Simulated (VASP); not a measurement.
# TiAgHg2 (P4/mmm) in VASP: notebook, part 2 of 2

VASP 6.6.1.

## 5. Single point, PBEsol

This run uses another cell than the first one, of 18.18 Å³/atom.

Contents of INCAR:

```
PREC = Accurate
ENCUT = 520
EDIFF = 1E-6
ISMEAR = -1
SIGMA = 0.1
LREAL = F
LASPH = T
NELM = 60
ALGO = Normal
ISIF = 2
LWAVE = F
LCHARG = F
GGA = PS
NBANDS = 32
```

Contents of KPOINTS:

```
Automatic mesh
0
Gamma
  6 6 6
```

Contents of POSCAR:

```
TiAgHg2
1.0
    4.2046115259      0.0000000000      0.0000000000
    0.0000000000      4.2046115259      0.0000000000
    0.0000000000      0.0000000000      4.1134271795
Ti Ag Hg
1 1 2
Direct
    0.5000000000      0.5000000000      0.0000000000
    0.0000000000      0.0000000000      0.0000000000
    0.0000000000      0.5000000000      0.5000000000
    0.5000000000      0.0000000000      0.5000000000
```

Potentials or basis: VASP PAW PBE potentials, release 64 (Ti_sv, Ag, Hg).

Launch:

```sh
$ cat potpaw_PBE.64/Ti_sv/POTCAR potpaw_PBE.64/Ag/POTCAR potpaw_PBE.64/Hg/POTCAR > POTCAR
$ mpirun -np 1 vasp_std > vasp.out
```

OUTCAR:

```text
PREC = Accurate
   ENCUT = 520
   EDIFF = 1E-6
   ISMEAR = -1
   LREAL = F
   LASPH = T
   NELM = 60
   ISIF = 2
   GGA = PS

 ion  position               nearest neighbor table
   1  0.500  0.500  0.000-   3 2.94   4 2.94   3 2.94   4 2.94   4 2.94   4 2.94   3 2.94   3 2.94
                             2 2.97   2 2.97   2 2.97   2 2.97
   2  0.000  0.000  0.000-   3 2.94   4 2.94   3 2.94   4 2.94   3 2.94   3 2.94   4 2.94   4 2.94
                             1 2.97   1 2.97   1 2.97   1 2.97
   3  0.000  0.500  0.500-   1 2.94   2 2.94   1 2.94   2 2.94   2 2.94   2 2.94   1 2.94   1 2.94
[... 1046 lines left out ...]
  -------------------------------------------------------------------------------------
  Total        1.6305934      1.6305934      0.6945893      0.0000000     -0.0000000      0.0000000
  in kB       35.9253239     35.9253239     15.3032307      0.0000000     -0.0000000      0.0000000
  external PRESSURE =      29.0512928 kB  Pullay stress =       0.0000000 kB

 VOLUME and BASIS-vectors are now :
 -----------------------------------------------------------------------------
  energy-cutoff  :      520.00
  volume of cell :       72.72
      direct lattice vectors                 reciprocal lattice vectors
     4.204611526  0.000000000  0.000000000     0.237834100  0.000000000  0.000000000
     0.000000000  4.204611526  0.000000000     0.000000000  0.237834100  0.000000000
     0.000000000  0.000000000  4.113427180     0.000000000  0.000000000  0.243106285

 POSITION                                       TOTAL-FORCE (eV/Angst)
 -----------------------------------------------------------------------------------
      2.10231      2.10231      0.00000         0.000000      0.000000      0.000000
      0.00000      0.00000      0.00000         0.000000      0.000000      0.000000
      0.00000      2.10231      2.05671         0.000000      0.000000      0.000000
      2.10231      0.00000      2.05671         0.000000      0.000000      0.000000
 -----------------------------------------------------------------------------------
    total drift:                                0.000000     -0.000000     -0.000000

  FREE ENERGIE OF THE ION-ELECTRON SYSTEM (eV)
  ---------------------------------------------------
  free  energy   TOTEN  =       -12.6902789907 eV

  energy  without entropy=      -12.5328826713  energy(sigma->0) =      -12.61158083
```

OSZICAR:

```text
N       E                     dE             d eps       ncg     rms          rms(c)
DAV:   1     0.475840055982E+03    0.47584E+03   -0.23330E+04  2568   0.157E+03
DAV:   2     0.137580321704E+02   -0.46208E+03   -0.44054E+03  2624   0.449E+02
DAV:   3    -0.136031300360E+02   -0.27361E+02   -0.26771E+02  3808   0.108E+02
DAV:   4    -0.146570826216E+02   -0.10540E+01   -0.10504E+01  3048   0.157E+01
DAV:   5    -0.146776544969E+02   -0.20572E-01   -0.20570E-01  3024   0.236E+00    0.148E+01
DAV:   6    -0.133612545150E+02    0.13164E+01   -0.69911E+00  2752   0.221E+01    0.755E+00
DAV:   7    -0.128858322881E+02    0.47542E+00   -0.26138E+00  2720   0.160E+01    0.764E+00
DAV:   8    -0.126999526234E+02    0.18588E+00   -0.31636E-01  2672   0.544E+00    0.321E+00
DAV:   9    -0.126907302282E+02    0.92224E-02   -0.44285E-02  3320   0.151E+00    0.358E-01
DAV:  10    -0.126902180097E+02    0.51222E-03   -0.25803E-03  2824   0.454E-01    0.149E-01
DAV:  11    -0.126902984639E+02   -0.80454E-04   -0.22890E-04  2920   0.113E-01    0.392E-02
DAV:  12    -0.126902785287E+02    0.19935E-04   -0.43095E-05  2952   0.606E-02    0.803E-03
DAV:  13    -0.126902789907E+02   -0.46207E-06   -0.30648E-06  2608   0.154E-02
   1 F= -.12690279E+02 E0= -.12611581E+02  d E =-.157396E+00
```

It took 86 s on 1 thread of Intel Xeon 8259CL, shared host; peak memory 0.24 GiB.

What came out:

| Item | Value |
| --- | --- |
| Free energy | -12.6903 eV |
| Pressure | 2.9 GPa |
| Band gap on the k mesh | zero (an odd number of electrons rules out a gap without spin polarisation) |

Caveat: the PAW data sets were made with another functional, which shifts forces and pressure a little; spin-orbit coupling is left out, which moves the levels of the heavy elements.

## 6. Single point, PBEsol

This run uses another cell than the first one, of 18.70 Å³/atom.

Contents of INCAR:

```
ALGO     = Normal         # electronic algorithm
EDIFF    = 1E-7           # SCF threshold, eV
ENCUT    = 520            # plane-wave cutoff, eV
GGA      = PS             # functional
ISIF     = 2              # what is computed and relaxed
ISMEAR   = -1             # smearing method
LASPH    = True           # aspherical terms in the spheres
LCHARG   = False          # write CHGCAR
LREAL    = False          # projectors in reciprocal space
LWAVE    = False          # write WAVECAR
NBANDS   = 32             # bands
NELM     = 60             # most SCF steps
PREC     = Accurate       # precision mode
SIGMA    = 0.1            # smearing width, eV
```

Contents of KPOINTS:

```
k-points
0
Gamma
  6 6 6
```

Contents of POSCAR:

```
TiAgHg2
1.0
    4.2446578553      0.0000000000      0.0000000000
    0.0000000000      4.2446578553      0.0000000000
    0.0000000000      0.0000000000      4.1526050344
Ti Ag Hg
1 1 2
Direct
    0.5000000000      0.5000000000      0.0000000000
    0.0000000000      0.0000000000      0.0000000000
    0.0000000000      0.5000000000      0.5000000000
    0.5000000000      0.0000000000      0.5000000000
```

Potentials or basis: VASP PAW PBE potentials, release 64 (Ti_sv, Ag, Hg).

Launch:

```sh
$ cat potpaw_PBE.64/Ti_sv/POTCAR potpaw_PBE.64/Ag/POTCAR potpaw_PBE.64/Hg/POTCAR > POTCAR
$ mpirun -np 1 vasp_std > vasp.out
```

Run time: 95 s. Hardware: 1 thread of Intel Xeon 8259CL, shared host; peak memory 0.24 GiB.

It converged, with:

| Item | Value |
| --- | --- |
| Free energy | -12.7078 eV |
| Pressure | -0.3 GPa |
| Band gap on the k mesh | zero (an odd number of electrons rules out a gap without spin polarisation) |

Stress tensor (GPa, compression positive):
```
 0.30  0.00  0.00
 0.00  0.30  0.00
 0.00  0.00 -1.61
```

Levels at points of the mesh, in eV from the Fermi level:
```csv
k point,band 19,band 20,band 21,band 22,band 23,band 24,band 25,band 26,band 27,band 28
"(0.00, 0.00, 0.00)",-3.76,-3.76,-0.32,0.21,0.21,0.26,0.62,1.32,1.32,1.34
"(0.50, 0.00, 0.00)",-4.32,-4.16,-3.77,-0.22,-0.10,0.02,0.86,1.25,3.67,4.44
"(0.50, 0.50, 0.00)",-4.36,-3.85,-3.40,-3.40,-2.75,0.20,0.20,0.89,1.70,2.02
"(0.00, 0.00, 0.50)",-4.85,-4.80,-4.03,-0.36,-0.36,0.09,0.94,1.27,1.44,4.80
"(0.50, 0.00, 0.50)",-4.48,-4.32,-2.50,-2.45,-1.58,0.07,0.32,0.97,1.73,1.97
"(0.50, 0.50, 0.50)",-3.95,-1.84,-1.70,-1.70,-1.69,-1.13,-1.13,-0.40,1.27,1.30
```

Caveat: the PAW data sets were made with another functional, which shifts forces and pressure a little; spin-orbit coupling is left out, which moves the levels of the heavy elements.

## 7. Overview

| cell | gap on the mesh (eV) | pressure (GPa) |
| --- | --- | --- |
| a = 4.080, b = 4.080, c = 3.991 Å, 4 atoms | none | 17.0 |
| a = 4.122, b = 4.122, c = 4.033 Å, 4 atoms | none | 11.4 |
| a = 4.164, b = 4.164, c = 4.073 Å, 4 atoms | none | 6.8 |
| a = 4.205, b = 4.205, c = 4.113 Å, 4 atoms | none | 2.9 |
| a = 4.245, b = 4.245, c = 4.153 Å, 4 atoms | none | -0.3 |

Alike in all rows: task single point; level PBEsol; potentials or basis VASP PAW PBE potentials, release 64 (Ti_sv, Ag, Hg); no spin polarisation; k mesh 6 × 6 × 6; cutoff (eV) 520; smearing fermi-dirac 0.1 eV.

Caveats: the PAW data sets were made with another functional, which shifts forces and pressure a little; spin-orbit coupling is left out, which moves the levels of the heavy elements; the cell stands under pressure (at least some runs).

Total energies depend on the potentials used, so only differences within one code and one set of settings carry meaning.
